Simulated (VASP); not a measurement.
# NaAg3 (Pm-3m) in VASP: notebook

The runs below take NaAg3 through single point, with PBEsol.

Everything below comes from runs of VASP 6.6.1. Logs are shortened: lines on timing, memory, paths and dates and some standing lists are left out, and cuts for length are marked.

### Step 1. The cell of the first run

It takes space group Pm-3m (No. 221, cubic). The conventional cell has a = 4.244 Å, b = 4.244 Å, c = 4.244 Å, α = 90.00°, β = 90.00°, γ = 90.00°. Na (site symmetry m-3m) has 12 Ag at 3.00 Å within 4.0 Å. Ag (site symmetry 4/mmm) has 4 Na at 3.00 Å and 8 Ag at 3.00 Å within 4.0 Å.

### Step 2. Single point, PBEsol

INCAR reads:

```
ALGO = Normal
EDIFF = 1E-6
ENCUT = 500
GGA = PS
GGA_COMPAT = False
ISIF = 2
ISMEAR = -1
LASPH = True
LCHARG = False
LREAL = False
LWAVE = False
NBANDS = 28
NELM = 120
PREC = Accurate
SIGMA = 0.15
```

KPOINTS reads:

```
k-points
0
Gamma
  2 2 2
```

POSCAR reads:

```
NaAg3
1.0
    4.2441940000      0.0000000000      0.0000000000
    0.0000000000      4.2441940000      0.0000000000
    0.0000000000      0.0000000000      4.2441940000
Na Ag
1 3
Direct
    0.0000000000      0.0000000000      0.0000000000
    0.0000000000      0.5000000000      0.5000000000
    0.5000000000      0.0000000000      0.5000000000
    0.5000000000      0.5000000000      0.0000000000
```

Potentials or basis: VASP PAW PBE potentials, release 64 (Na_pv, Ag).

Run with:

```sh
cat potpaw_PBE.64/Na_pv/POTCAR potpaw_PBE.64/Ag/POTCAR > POTCAR
mpirun -np 1 vasp_std > vasp.out
```

OUTCAR:

```text
EDIFF = 1E-6
   ENCUT = 500
   GGA = PS
   ISIF = 2
   ISMEAR = -1
   LASPH = True
   LREAL = False
   NELM = 120
   PREC = Accurate

 ion  position               nearest neighbor table
   1  0.000  0.000  0.000-   2 3.00   3 3.00   4 3.00   2 3.00   3 3.00   2 3.00   4 3.00   2 3.00
                             3 3.00   4 3.00   3 3.00   4 3.00
   2  0.000  0.500  0.500-   1 3.00   3 3.00   4 3.00   1 3.00   4 3.00   1 3.00   3 3.00   1 3.00
                             3 3.00   4 3.00   4 3.00   3 3.00
   3  0.500  0.000  0.500-   1 3.00   2 3.00   4 3.00   1 3.00   4 3.00   2 3.00   4 3.00   4 3.00
                             1 3.00   2 3.00   1 3.00   2 3.00
   4  0.500  0.500  0.000-   1 3.00   2 3.00   3 3.00   2 3.00   3 3.00   1 3.00   3 3.00   3 3.00
                             1 3.00   2 3.00   2 3.00   1 3.00

  LATTYP: Found a simple cubic cell.
 ALAT       =     4.2441940000

  Lattice vectors:

 A1 = (   4.2441940000,   0.0000000000,   0.0000000000)
 A2 = (   0.0000000000,   4.2441940000,   0.0000000000)
 A3 = (   0.0000000000,   0.0000000000,   4.2441940000)

Analysis of symmetry for initial positions (statically):
=====================================================================
 Subroutine PRICEL returns:
 Original cell was already a primitive cell.

 Routine SETGRP: Setting up the symmetry group for a
 simple cubic supercell.

 Subroutine GETGRP returns: Found 48 space group operations
 (whereof 48 operations were pure point group operations)
 out of a pool of 48 trial point group operations.

The static configuration has the point symmetry O_h .

Analysis of symmetry for dynamics (positions and initial velocities):
=====================================================================
 Subroutine PRICEL returns:
 Original cell was already a primitive cell.

 Routine SETGRP: Setting up the symmetry group for a
 simple cubic supercell.

 Subroutine GETGRP returns: Found 48 space group operations
 (whereof 48 operations were pure point group operations)
 out of a pool of 48 trial point group operations.

The dynamic configuration has the point symmetry O_h .

 Subroutine INISYM returns: Found 48 space group operations
 (whereof 48 operations are pure point group operations),
 and found     1 'primitive' translations

----------------------------------------------------------------------------------------

                                     Primitive cell

  volume of cell :      76.4514

  direct lattice vectors                    reciprocal lattice vectors
     4.244194000  0.000000000  0.000000000     0.235615997  0.000000000  0.000000000
     0.000000000  4.244194000  0.000000000     0.000000000  0.235615997  0.000000000
     0.000000000  0.000000000  4.244194000     0.000000000  0.000000000  0.235615997

  length of vectors
     4.244194000  4.244194000  4.244194000     0.235615997  0.235615997  0.235615997

  position of ions in fractional coordinates (direct lattice)
     0.000000000  0.000000000  0.000000000
     0.000000000  0.500000000  0.500000000
     0.500000000  0.000000000  0.500000000
     0.500000000  0.500000000  0.000000000

  ion indices of the primitive-cell ions
   primitive index   ion index
                 1           1
                 2           2
                 3           3
                 4           4

----------------------------------------------------------------------------------------

 KPOINTS: k-points

Automatic generation of k-mesh.
 Grid dimensions read from file:
 generate k-points for:    2    2    2

 Generating k-lattice:

  Cartesian coordinates                     Fractional coordinates (reciprocal lattice)
     0.117807998  0.000000000  0.000000000     0.500000000  0.000000000  0.000000000
     0.000000000  0.117807998  0.000000000     0.000000000  0.500000000  0.000000000
     0.000000000  0.000000000  0.117807998     0.000000000  0.000000000  0.500000000

  Length of vectors
     0.117807998  0.117807998  0.117807998

  Shift w.r.t. Gamma in fractional coordinates (k-lattice)
     0.000000000  0.000000000  0.000000000

 Subroutine IBZKPT returns following result:
 ===========================================

 Found      4 irreducible k-points:

 Following reciprocal coordinates:
            Coordinates               Weight
  0.000000  0.000000  0.000000      1.000000
  0.500000  0.000000  0.000000      3.000000
  0.500000  0.500000  0.000000      3.000000
  0.500000  0.500000  0.500000      1.000000
   k-points           NKPTS =      4   k-points in BZ     NKDIM =      4   number of bands    NBANDS=     28
   number of dos      NEDOS =    301   number of ions     NIONS =      4
   total plane-waves  NPLWV =  32768
   dimension x,y,z NGX =    32 NGY =   32 NGZ =   32
   dimension x,y,z NGXF=    64 NGYF=   64 NGZF=   64
   ions per type =               1   3
   NGX,Y,Z   is equivalent  to a cutoff of  12.53, 12.53, 12.53 a.u.
   NGXF,Y,Z  is equivalent  to a cutoff of  25.07, 25.07, 25.07 a.u.
 SYSTEM =  unknown system
   PREC   = accura    normal or accurate (medium, high low for compatibility)
   ISTART =      0    job   : 0-new  1-cont  2-samecut
   ICHARG =      2    charge: 1-file 2-atom 10-const
   ISPIN  =      1    spin polarized calculation?
   LNONCOLLINEAR =      F non collinear calculations
   LSORBIT =      F    spin-orbit coupling
   LASPH  =      T    aspherical Exc in radial PAW
   ENCUT  =  500.0 eV  36.75 Ry    6.06 a.u.   7.74  7.74  7.74*2*pi/ulx,y,z
   NELM   =    120;   NELMIN=  2; NELMDL= -5     # of ELM steps
   EDIFF  = 0.1E-05   stopping-criterion for ELM
   LREAL  =      F    real-space projection
   EDIFFG = 0.1E-04   stopping-criterion for IOM
   NSW    =      0    number of steps for IOM
   IBRION =     -1    ionic relax: 0-MD 1-quasi-New 2-CG
   NFREE  =      0    steps in history (QN), initial steepest desc. (CG)
   ISIF   =      2    stress and relaxation
   ISYM   =      2    0-nonsym 1-usesym 2-fastsym
   POTIM  = 0.5000    time-step for ionic-motion
   TEBEG  =    0.0;   TEEND  =   0.0 temperature during run
   PSTRESS=    0.0 pullay stress
   NELECT =      40.0000    total number of electrons
   NUPDOWN=      -1.0000    fix difference up-down
   EMIN   =  10.00;   EMAX   =-10.00  energy-range for DOS
   EFERMI =   0.00;   METHOD = LEGACY
   ISMEAR =    -1;   SIGMA  =   0.15  broadening in eV -4-tet -1-fermi 0-gaus
   EFERMI_NEDOS =   21; number of points for ismear=-14 and -15
   IALGO  =     38    algorithm
   IMIX   =      4    mixing-type and parameters
     AMIX     =   0.40;   BMIX     =  1.00
     AMIX_MAG =   1.60;   BMIX_MAG =  1.00
  volume/ion in A,a.u.               =      19.11       128.98
  Fermi-wavevector in a.u.,A,eV,Ry     =   1.319166  2.492863 23.676860  1.740200
  Thomas-Fermi vector in A             =   2.449084
   LORBIT       =      0    0 simple, 1 ext, 2 COOP (PROOUT), +10 PAW based schemes
   GGA     = PS    functional components
   LHFCALC =     F    Hartree Fock is set to
   AEXX    =    0.0000 exact exchange contribution
   IVDW    =     0    specifies the selected vdW correction
   LEPSILON=     F    determine dielectric tensor
   LRPA    =     F    only Hartree local field effects (RPA)
 non-spin polarized calculation
  energy-cutoff  :      500.00
  volume of cell :       76.45
 maximum number of plane-waves:      1956
 NGX is ok and might be reduce to    32
   NGX = 15   NGY = 15   NGZ = 15

 number of electron      39.9999985 magnetization

 Free energy of the ion-electron system (eV)
  ---------------------------------------------------
  ext. energy  EPLUGINS =         0.00000000
  ---------------------------------------------------
  free energy    TOTEN  =       -10.81016819 eV

  energy without entropy =      -10.58465549  energy(sigma->0) =      -10.69741184

 E-fermi :   5.3563     XC(G=0): -10.9283

 val. band max:        5.1759082150   @ k =   0.5000   0.5000   0.0000
 cond. band min:       5.4518619052   @ k =   0.5000   0.5000   0.5000
 fundamental gap:      0.2759536902
 Fermi energy:         5.3563208830

 k-point     1 :       0.0000    0.0000    0.0000
  band No.  band energies     occupation
      1     -17.8913      2.00000
      2     -17.8913      2.00000
      3     -17.8913      2.00000
      4      -0.9027      2.00000
      5       0.0405      2.00000
      6       0.3201      2.00000
[... 20 lines left out ...]
     27      15.7592      0.00000
     28      15.7592      0.00000

 k-point     2 :       0.5000    0.0000    0.0000
  band No.  band energies     occupation
      1     -17.9005      2.00000
      2     -17.8918      2.00000
      3     -17.8918      2.00000
      4       0.2674      2.00000
      5       0.5042      2.00000
      6       0.5048      2.00000
[... 20 lines left out ...]
     27      13.4336      0.00000
     28      13.6409      0.00000

 k-point     3 :       0.5000    0.5000    0.0000
  band No.  band energies     occupation
      1     -17.8987      2.00000
      2     -17.8987      2.00000
      3     -17.8923      2.00000
      4       0.7260      2.00000
      5       0.7260      2.00000
      6       0.9011      2.00000
[... 20 lines left out ...]
     27      14.5505      0.00000
     28      14.5505      0.00000

 k-point     4 :       0.5000    0.5000    0.5000
  band No.  band energies     occupation
      1     -17.8968      2.00000
      2     -17.8968      2.00000
      3     -17.8968      2.00000
      4       0.2272      2.00000
      5       0.2844      2.00000
      6       0.2844      2.00000
[... 20 lines left out ...]
     27      20.8859      0.00000
     28      20.9681      0.00000

------------------------ aborting loop because EDIFF is reached ----------------------------------------

  FORCE on cell =-STRESS in cart. coord.  units (eV):
  Direction    XX          YY          ZZ          XY          YZ          ZX
  --------------------------------------------------------------------------------------
  -------------------------------------------------------------------------------------
  Total       -0.8219255     -0.8219255     -0.8219255     -0.0000000     -0.0000000      0.0000000
  in kB      -17.2249250    -17.2249250    -17.2249250     -0.0000000     -0.0000000      0.0000000
  external PRESSURE =     -17.2249250 kB  Pullay stress =       0.0000000 kB

 VOLUME and BASIS-vectors are now :
 -----------------------------------------------------------------------------
  energy-cutoff  :      500.00
  volume of cell :       76.45
      direct lattice vectors                 reciprocal lattice vectors
     4.244194000  0.000000000  0.000000000     0.235615997  0.000000000  0.000000000
     0.000000000  4.244194000  0.000000000     0.000000000  0.235615997  0.000000000
     0.000000000  0.000000000  4.244194000     0.000000000  0.000000000  0.235615997

 POSITION                                       TOTAL-FORCE (eV/Angst)
 -----------------------------------------------------------------------------------
      0.00000      0.00000      0.00000         0.000000      0.000000      0.000000
      0.00000      2.12210      2.12210         0.000000      0.000000      0.000000
      2.12210      0.00000      2.12210         0.000000      0.000000      0.000000
      2.12210      2.12210      0.00000         0.000000      0.000000      0.000000
 -----------------------------------------------------------------------------------
    total drift:                                0.000000     -0.000000     -0.000000

  FREE ENERGIE OF THE ION-ELECTRON SYSTEM (eV)
  ---------------------------------------------------
  free  energy   TOTEN  =       -10.8101681910 eV

  energy  without entropy=      -10.5846554905  energy(sigma->0) =      -10.69741184
```

Run time: 5.2 s. Hardware: 1 thread of Intel Xeon Platinum 8559C (Emerald Rapids), shared host; peak memory 0.17 GiB.

What came out:

```
Free energy            : -10.8102 eV
Pressure               : -1.7 GPa
Band gap on the k mesh : zero (band 20 reaches 7.69 eV, above the bottom of band 21 at 5.18 eV)
```

Caveat: the k points lie up to 0.74 Å⁻¹ apart; the PAW data sets were made with another functional, which shifts forces and pressure a little.

### Step 3. Single point, PBEsol

INCAR reads:

```
SYSTEM = NaAg3
ALGO = Normal ; EDIFF = 1E-6
ENCUT = 500 ; GGA = PS
GGA_COMPAT = .FALSE. ; ISIF = 2
ISMEAR = -1 ; LASPH = .TRUE.
LCHARG = .TRUE. ; LELF = .TRUE.
LREAL = .FALSE. ; LVHAR = .TRUE.
LWAVE = .FALSE. ; NBANDS = 28
NELM = 120 ; PREC = Accurate
SIGMA = 0.15
```

KPOINTS reads:

```
k-points
0
G
  3 3 3
  0 0 0
```

POSCAR is that of step 2.

Potentials or basis: VASP PAW PBE potentials, release 64 (Na_pv, Ag).

Run with:

```sh
cat potpaw_PBE.64/Na_pv/POTCAR potpaw_PBE.64/Ag/POTCAR > POTCAR
mpirun -np 1 vasp_std > vasp.out
```

OUTCAR:

```text
SYSTEM = NaAg3
   EDIFF = 1E-6
   ENCUT = 500
   GGA = PS
   ISIF = 2
   ISMEAR = -1
   LASPH = .TRUE.
   LREAL = .FALSE.
   NELM = 120
   PREC = Accurate

 ion  position               nearest neighbor table
   1  0.000  0.000  0.000-   2 3.00   3 3.00   4 3.00   2 3.00   3 3.00   2 3.00   4 3.00   2 3.00
                             3 3.00   4 3.00   3 3.00   4 3.00
   2  0.000  0.500  0.500-   1 3.00   3 3.00   4 3.00   1 3.00   4 3.00   1 3.00   3 3.00   1 3.00
                             3 3.00   4 3.00   4 3.00   3 3.00
   3  0.500  0.000  0.500-   1 3.00   2 3.00   4 3.00   1 3.00   4 3.00   2 3.00   4 3.00   4 3.00
                             1 3.00   2 3.00   1 3.00   2 3.00
   4  0.500  0.500  0.000-   1 3.00   2 3.00   3 3.00   2 3.00   3 3.00   1 3.00   3 3.00   3 3.00
                             1 3.00   2 3.00   2 3.00   1 3.00

  LATTYP: Found a simple cubic cell.
 ALAT       =     4.2441940000

  Lattice vectors:

 A1 = (   4.2441940000,   0.0000000000,   0.0000000000)
 A2 = (   0.0000000000,   4.2441940000,   0.0000000000)
 A3 = (   0.0000000000,   0.0000000000,   4.2441940000)

Analysis of symmetry for initial positions (statically):
=====================================================================
 Subroutine PRICEL returns:
 Original cell was already a primitive cell.

 Routine SETGRP: Setting up the symmetry group for a
 simple cubic supercell.

 Subroutine GETGRP returns: Found 48 space group operations
 (whereof 48 operations were pure point group operations)
 out of a pool of 48 trial point group operations.

The static configuration has the point symmetry O_h .

Analysis of symmetry for dynamics (positions and initial velocities):
=====================================================================
 Subroutine PRICEL returns:
 Original cell was already a primitive cell.

[... 105 lines left out ...]
   ISMEAR =    -1;   SIGMA  =   0.15  broadening in eV -4-tet -1-fermi 0-gaus
   EFERMI_NEDOS =   21; number of points for ismear=-14 and -15
   IALGO  =     38    algorithm
   IMIX   =      4    mixing-type and parameters
     AMIX     =   0.40;   BMIX     =  1.00
     AMIX_MAG =   1.60;   BMIX_MAG =  1.00
  volume/ion in A,a.u.               =      19.11       128.98
  Fermi-wavevector in a.u.,A,eV,Ry     =   1.319166  2.492863 23.676860  1.740200
  Thomas-Fermi vector in A             =   2.449084
   LORBIT       =      0    0 simple, 1 ext, 2 COOP (PROOUT), +10 PAW based schemes
   GGA     = PS    functional components
   LHFCALC =     F    Hartree Fock is set to
   AEXX    =    0.0000 exact exchange contribution
   IVDW    =     0    specifies the selected vdW correction
   LEPSILON=     F    determine dielectric tensor
   LRPA    =     F    only Hartree local field effects (RPA)
 non-spin polarized calculation
  energy-cutoff  :      500.00
  volume of cell :       76.45
 maximum number of plane-waves:      1944
 NGX is ok and might be reduce to    32
   NGX = 15   NGY = 15   NGZ = 15

 number of electron      39.9999985 magnetization

 Free energy of the ion-electron system (eV)
  ---------------------------------------------------
  ext. energy  EPLUGINS =         0.00000000
  ---------------------------------------------------
  free energy    TOTEN  =       -10.75434769 eV

  energy without entropy =      -10.63495055  energy(sigma->0) =      -10.69464912

 E-fermi :   5.5722     XC(G=0): -10.9433

 val. band max:        5.4105519744   @ k =   0.3333   0.3333   0.0000
 cond. band min:       6.1343705259   @ k =   0.3333   0.3333   0.3333
 fundamental gap:      0.7238185514
 Fermi energy:         5.5722137134

 k-point     1 :       0.0000    0.0000    0.0000
  band No.  band energies     occupation
      1     -17.7479      2.00000
      2     -17.7479      2.00000
      3     -17.7479      2.00000
      4      -0.9487      2.00000
      5      -0.0563      2.00000
      6       0.2072      2.00000
[... 113 lines left out ...]
     27      17.6173      0.00000
     28      17.6173      0.00000

------------------------ aborting loop because EDIFF is reached ----------------------------------------

  FORCE on cell =-STRESS in cart. coord.  units (eV):
  Direction    XX          YY          ZZ          XY          YZ          ZX
  --------------------------------------------------------------------------------------
  -------------------------------------------------------------------------------------
  Total       -1.6769199     -1.6769199     -1.6769199     -0.0000000      0.0000000      0.0000000
  in kB      -35.1428693    -35.1428693    -35.1428693     -0.0000000      0.0000000      0.0000000
  external PRESSURE =     -35.1428693 kB  Pullay stress =       0.0000000 kB

 VOLUME and BASIS-vectors are now :
 -----------------------------------------------------------------------------
  energy-cutoff  :      500.00
  volume of cell :       76.45
      direct lattice vectors                 reciprocal lattice vectors
     4.244194000  0.000000000  0.000000000     0.235615997  0.000000000  0.000000000
     0.000000000  4.244194000  0.000000000     0.000000000  0.235615997  0.000000000
     0.000000000  0.000000000  4.244194000     0.000000000  0.000000000  0.235615997

 POSITION                                       TOTAL-FORCE (eV/Angst)
 -----------------------------------------------------------------------------------
      0.00000      0.00000      0.00000         0.000000      0.000000      0.000000
      0.00000      2.12210      2.12210         0.000000      0.000000      0.000000
      2.12210      0.00000      2.12210         0.000000      0.000000      0.000000
      2.12210      2.12210      0.00000         0.000000      0.000000      0.000000
 -----------------------------------------------------------------------------------
    total drift:                                0.000000     -0.000000     -0.000000

  FREE ENERGIE OF THE ION-ELECTRON SYSTEM (eV)
  ---------------------------------------------------
  free  energy   TOTEN  =       -10.7543476916 eV

  energy  without entropy=      -10.6349505542  energy(sigma->0) =      -10.69464912
```

stdout:

```text
POSCAR found type information on POSCAR NaAg
 POSCAR found :  2 types and       4 ions
 scaLAPACK will be used
 -----------------------------------------------------------------------------
|                                                                             |
|                                                                             |
|     You enforced a specific xc type in the INCAR file but a different       |
|     I HOPE YOU KNOW WHAT YOU ARE DOING!                                     |
|                                                                             |
 -----------------------------------------------------------------------------

 LDA part: xc-table for (Slater+PW92), standard interpolation
 POSCAR, INCAR and KPOINTS ok, starting setup
 FFT: planning ... GRIDC
 FFT: planning ... GRID_SOFT
 FFT: planning ... GRID
 WAVECAR not read
 entering main loop
```

It took 5.2 s on 1 thread of Intel Xeon Platinum 8559C (Emerald Rapids), shared host; peak memory 0.17 GiB.

What came out:

```yaml
Free_energy: -10.7543 eV
Pressure: -3.5 GPa
Band_gap_on_the_k_mesh: zero (band 20 reaches 7.67 eV, above the bottom of band 21 at 5.41 eV)
```

Caveat: the k points lie up to 0.49 Å⁻¹ apart; the PAW data sets were made with another functional, which shifts forces and pressure a little.

(Continued in part 2 of 2.)
